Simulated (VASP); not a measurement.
# MoPt (P-6m2) in VASP: notebook, part 2 of 3

VASP 6.6.1. The steps go on from the part before.

## Step 3: Single point, PBEsol

This run uses another cell than the first one, of 14.98 Å³/atom, 1.043 times its volume.

File INCAR:

```
PREC = Accurate ; ENCUT = 520
EDIFF = 1E-7 ; ISMEAR = 0
SIGMA = 0.05 ; LREAL = False
LASPH = True ; NELM = 80
ALGO = Normal ; ISIF = 2
LWAVE = False ; LCHARG = False
GGA = PS ; NBANDS = 19
```

File KPOINTS:

```
regular mesh
0
Gamma
  12 12 7
```

File POSCAR:

```
MoPt
1.0
    2.7833422850      0.0000000000      0.0000000000
   -1.3916706492      2.4104451004      0.0000000000
    0.0000000000      0.0000000000      4.4659036349
Mo Pt
1 1
Direct
    0.6666666667      0.3333333333      0.0000000000
    0.3333333333      0.6666666667      0.5000000000
```

Potentials or basis: VASP PAW PBE potentials, release 64 (Mo_sv, Pt).

Command:

```console
$ cat potpaw_PBE.64/Mo_sv/POTCAR potpaw_PBE.64/Pt/POTCAR > POTCAR
$ mpirun -np 1 vasp_std > vasp.out
```

OUTCAR:

```text
PREC = Accurate
   ENCUT = 520
   EDIFF = 1E-7
   ISMEAR = 0
   LREAL = False
   LASPH = True
   NELM = 80
   ISIF = 2
   GGA = PS

 ion  position               nearest neighbor table
   1  0.667  0.333  0.000-   2 2.75   2 2.75   2 2.75   2 2.75   2 2.75   2 2.75
   2  0.333  0.667  0.500-   1 2.75   1 2.75   1 2.75   1 2.75   1 2.75   1 2.75

  LATTYP: Found a hexagonal cell.
 ALAT       =     2.7833422850
 C/A-ratio  =     1.6045111156

  Lattice vectors:

 A1 = (   2.7833422850,   0.0000000000,   0.0000000000)
 A2 = (  -1.3916706492,   2.4104451004,   0.0000000000)
 A3 = (   0.0000000000,   0.0000000000,   4.4659036349)

Analysis of symmetry for initial positions (statically):
=====================================================================
 Subroutine PRICEL returns:
 Original cell was already a primitive cell.

 Routine SETGRP: Setting up the symmetry group for a
 hexagonal supercell.

 Subroutine GETGRP returns: Found 12 space group operations
 (whereof 12 operations were pure point group operations)
 out of a pool of 24 trial point group operations.

The static configuration has the point symmetry D_3h.

Analysis of symmetry for dynamics (positions and initial velocities):
=====================================================================
 Subroutine PRICEL returns:
 Original cell was already a primitive cell.

 Routine SETGRP: Setting up the symmetry group for a
 hexagonal supercell.

 Subroutine GETGRP returns: Found 12 space group operations
 (whereof 12 operations were pure point group operations)
 out of a pool of 24 trial point group operations.

The dynamic configuration has the point symmetry D_3h.

 Subroutine INISYM returns: Found 12 space group operations
 (whereof 12 operations are pure point group operations),
 and found     1 'primitive' translations

----------------------------------------------------------------------------------------

                                     Primitive cell

  volume of cell :      29.9622

  direct lattice vectors                    reciprocal lattice vectors
     2.783342285  0.000000000  0.000000000     0.359280282  0.207430496  0.000000000
    -1.391670649  2.410445100  0.000000000     0.000000000  0.414861139  0.000000000
     0.000000000  0.000000000  4.465903635     0.000000000  0.000000000  0.223918849

  length of vectors
     2.783342285  2.783342016  4.465903635     0.414861099  0.414861139  0.223918849

  position of ions in fractional coordinates (direct lattice)
     0.666666667  0.333333333  0.000000000
     0.333333333  0.666666667  0.500000000

  ion indices of the primitive-cell ions
   primitive index   ion index
                 1           1
                 2           2

----------------------------------------------------------------------------------------

 KPOINTS: regular mesh

Automatic generation of k-mesh.
 Grid dimensions read from file:
 generate k-points for:   12   12    7

 Generating k-lattice:

  Cartesian coordinates                     Fractional coordinates (reciprocal lattice)
     0.029940023  0.017285875  0.000000000     0.083333333  0.000000000  0.000000000
     0.000000000  0.034571762  0.000000000     0.000000000  0.083333333  0.000000000
     0.000000000  0.000000000  0.031988407     0.000000000  0.000000000  0.142857143

  Length of vectors
     0.034571758  0.034571762  0.031988407

  Shift w.r.t. Gamma in fractional coordinates (k-lattice)
     0.000000000  0.000000000  0.000000000

 Subroutine IBZKPT returns following result:
 ===========================================

 Found     76 irreducible k-points:

 Following reciprocal coordinates:
            Coordinates               Weight
  0.000000  0.000000  0.000000      1.000000
  0.083333  0.000000  0.000000      6.000000
  0.166667  0.000000  0.000000      6.000000
  0.250000  0.000000  0.000000      6.000000
  0.333333  0.000000  0.000000      6.000000
  0.416667  0.000000  0.000000      6.000000
[... 16 lines left out ...]
  0.250000  0.000000  0.142857     12.000000
  0.333333  0.000000  0.142857     12.000000
 [... further k-points ...]
   k-points           NKPTS =     76   k-points in BZ     NKDIM =     76   number of bands    NBANDS=     19
   number of dos      NEDOS =    301   number of ions     NIONS =      2
   total plane-waves  NPLWV =  20736
   dimension x,y,z NGX =    24 NGY =   24 NGZ =   36
   dimension x,y,z NGXF=    48 NGYF=   48 NGZF=   72
   ions per type =               1   1
   NGX,Y,Z   is equivalent  to a cutoff of  14.33, 14.33, 13.40 a.u.
   NGXF,Y,Z  is equivalent  to a cutoff of  28.67, 28.67, 26.80 a.u.
 SYSTEM =  unknown system
   PREC   = accura    normal or accurate (medium, high low for compatibility)
   ISTART =      0    job   : 0-new  1-cont  2-samecut
   ICHARG =      2    charge: 1-file 2-atom 10-const
   ISPIN  =      1    spin polarized calculation?
   LNONCOLLINEAR =      F non collinear calculations
   LSORBIT =      F    spin-orbit coupling
   LASPH  =      T    aspherical Exc in radial PAW
   ENCUT  =  520.0 eV  38.22 Ry    6.18 a.u.   5.18  5.18  8.30*2*pi/ulx,y,z
   NELM   =     80;   NELMIN=  2; NELMDL= -5     # of ELM steps
   EDIFF  = 0.1E-06   stopping-criterion for ELM
   LREAL  =      F    real-space projection
   EDIFFG = 0.1E-05   stopping-criterion for IOM
   NSW    =      0    number of steps for IOM
   IBRION =     -1    ionic relax: 0-MD 1-quasi-New 2-CG
   NFREE  =      0    steps in history (QN), initial steepest desc. (CG)
   ISIF   =      2    stress and relaxation
   ISYM   =      2    0-nonsym 1-usesym 2-fastsym
   POTIM  = 0.5000    time-step for ionic-motion
   TEBEG  =    0.0;   TEEND  =   0.0 temperature during run
   PSTRESS=    0.0 pullay stress
   NELECT =      24.0000    total number of electrons
   NUPDOWN=      -1.0000    fix difference up-down
   EMIN   =  10.00;   EMAX   =-10.00  energy-range for DOS
   EFERMI =   0.00;   METHOD = LEGACY
   ISMEAR =     0;   SIGMA  =   0.05  broadening in eV -4-tet -1-fermi 0-gaus
   EFERMI_NEDOS =   21; number of points for ismear=-14 and -15
   IALGO  =     38    algorithm
   IMIX   =      4    mixing-type and parameters
     AMIX     =   0.40;   BMIX     =  1.00
     AMIX_MAG =   1.60;   BMIX_MAG =  1.00
  volume/ion in A,a.u.               =      14.98       101.10
  Fermi-wavevector in a.u.,A,eV,Ry     =   1.520387  2.873115 31.450913  2.311577
  Thomas-Fermi vector in A             =   2.629245
   LORBIT       =      0    0 simple, 1 ext, 2 COOP (PROOUT), +10 PAW based schemes
   GGA     = PS    functional components
   LHFCALC =     F    Hartree Fock is set to
   AEXX    =    0.0000 exact exchange contribution
   IVDW    =     0    specifies the selected vdW correction
   LEPSILON=     F    determine dielectric tensor
   LRPA    =     F    only Hartree local field effects (RPA)
 non-spin polarized calculation
 Gauss-broadening in eV      SIGMA  =   0.05
  energy-cutoff  :      520.00
  volume of cell :       29.96
 maximum number of plane-waves:       818
 NGX is ok and might be reduce to    24
   NGX = 11   NGY = 11   NGZ = 17

 number of electron      24.0000000 magnetization

 Free energy of the ion-electron system (eV)
  ---------------------------------------------------
  ext. energy  EPLUGINS =         0.00000000
  ---------------------------------------------------
  free energy    TOTEN  =       -19.10277272 eV

  energy without entropy =      -19.10018802  energy(sigma->0) =      -19.10148037

 E-fermi :  12.3947     XC(G=0): -13.7252

 val. band max:       12.3827698022   @ k =   0.3333   0.0833   0.4286
 cond. band min:      12.4024697950   @ k =   0.0833   0.0833   0.0000
 fundamental gap:      0.0196999928
 Fermi energy:        12.3946867510

 k-point     1 :       0.0000    0.0000    0.0000
  band No.  band energies     occupation
      1     -48.6284      2.00000
      2     -22.8632      2.00000
      3     -22.0505      2.00000
      4     -22.0505      2.00000
      5       2.7670      2.00000
      6       5.7606      2.00000
[... 11 lines left out ...]
     18      25.8729      0.00000
     19      28.0128      0.00000

 k-point     2 :       0.0833    0.0000    0.0000
  band No.  band energies     occupation
      1     -48.6164      2.00000
      2     -22.8522      2.00000
      3     -22.1327      2.00000
      4     -22.0689      2.00000
      5       3.0229      2.00000
      6       5.9388      2.00000
[... 476 lines left out ...]
 k-point    24 :       0.3333    0.0000    0.1429
  band No.  band energies     occupation
      1     -48.4924      2.00000
      2     -22.9316      2.00000
      3     -22.7388      2.00000
      4     -22.2542      2.00000
      5       5.3350      2.00000
      6       6.5356      2.00000
[... 11 lines left out ...]
     18      23.6171      0.00000
     19      26.4697      0.00000

 [... further k-points ...]
[... 5 lines left out ...]
  --------------------------------------------------------------------------------------
  -------------------------------------------------------------------------------------
  Total       -0.1081730     -0.1081729      0.3690599     -0.0000000      0.0000000      0.0000000
  in kB       -5.7843699     -5.7843697     19.7348668     -0.0000012      0.0000000      0.0000000
  external PRESSURE =       2.7220424 kB  Pullay stress =       0.0000000 kB

 VOLUME and BASIS-vectors are now :
 -----------------------------------------------------------------------------
  energy-cutoff  :      520.00
  volume of cell :       29.96
      direct lattice vectors                 reciprocal lattice vectors
     2.783342285  0.000000000  0.000000000     0.359280282  0.207430496  0.000000000
    -1.391670649  2.410445100  0.000000000     0.000000000  0.414861139  0.000000000
     0.000000000  0.000000000  4.465903635     0.000000000  0.000000000  0.223918849

 POSITION                                       TOTAL-FORCE (eV/Angst)
 -----------------------------------------------------------------------------------
      1.39167      0.80348      0.00000         0.000000     -0.000000      0.000000
      0.00000      1.60696      2.23295         0.000000      0.000000      0.000000
 -----------------------------------------------------------------------------------
    total drift:                                0.000001      0.000000      0.000000

  FREE ENERGIE OF THE ION-ELECTRON SYSTEM (eV)
  ---------------------------------------------------
  free  energy   TOTEN  =       -19.1027727223 eV

  energy  without entropy=      -19.1001880217  energy(sigma->0) =      -19.10148037
```

stdout:

```text
POSCAR found type information on POSCAR MoPt
 POSCAR found :  2 types and       2 ions
 scaLAPACK will be used
 -----------------------------------------------------------------------------
|                                                                             |
|                                                                             |
|     You enforced a specific xc type in the INCAR file but a different       |
|     I HOPE YOU KNOW WHAT YOU ARE DOING!                                     |
|                                                                             |
 -----------------------------------------------------------------------------

 LDA part: xc-table for (Slater+PW92), standard interpolation
 POSCAR, INCAR and KPOINTS ok, starting setup
 FFT: planning ... GRIDC
 FFT: planning ... GRID_SOFT
 FFT: planning ... GRID
 WAVECAR not read
 entering main loop
```

Wall time 15 s (1 thread of Intel Xeon 6975P-C (Granite Rapids), shared host); peak memory 0.19 GiB.

Results:

```
Free energy            : -19.1028 eV
Pressure               : 0.3 GPa
Band gap on the k mesh : none (metal or under the smearing width)
```

Stress tensor (GPa, compression positive):
```
-0.58  0.00  0.00
 0.00 -0.58  0.00
 0.00  0.00  1.97
```

Caveat: the PAW data sets were made with another functional, which shifts forces and pressure a little. The run has no spin-orbit coupling, so splittings on Pt are missing.

[end of part 2 of 3]
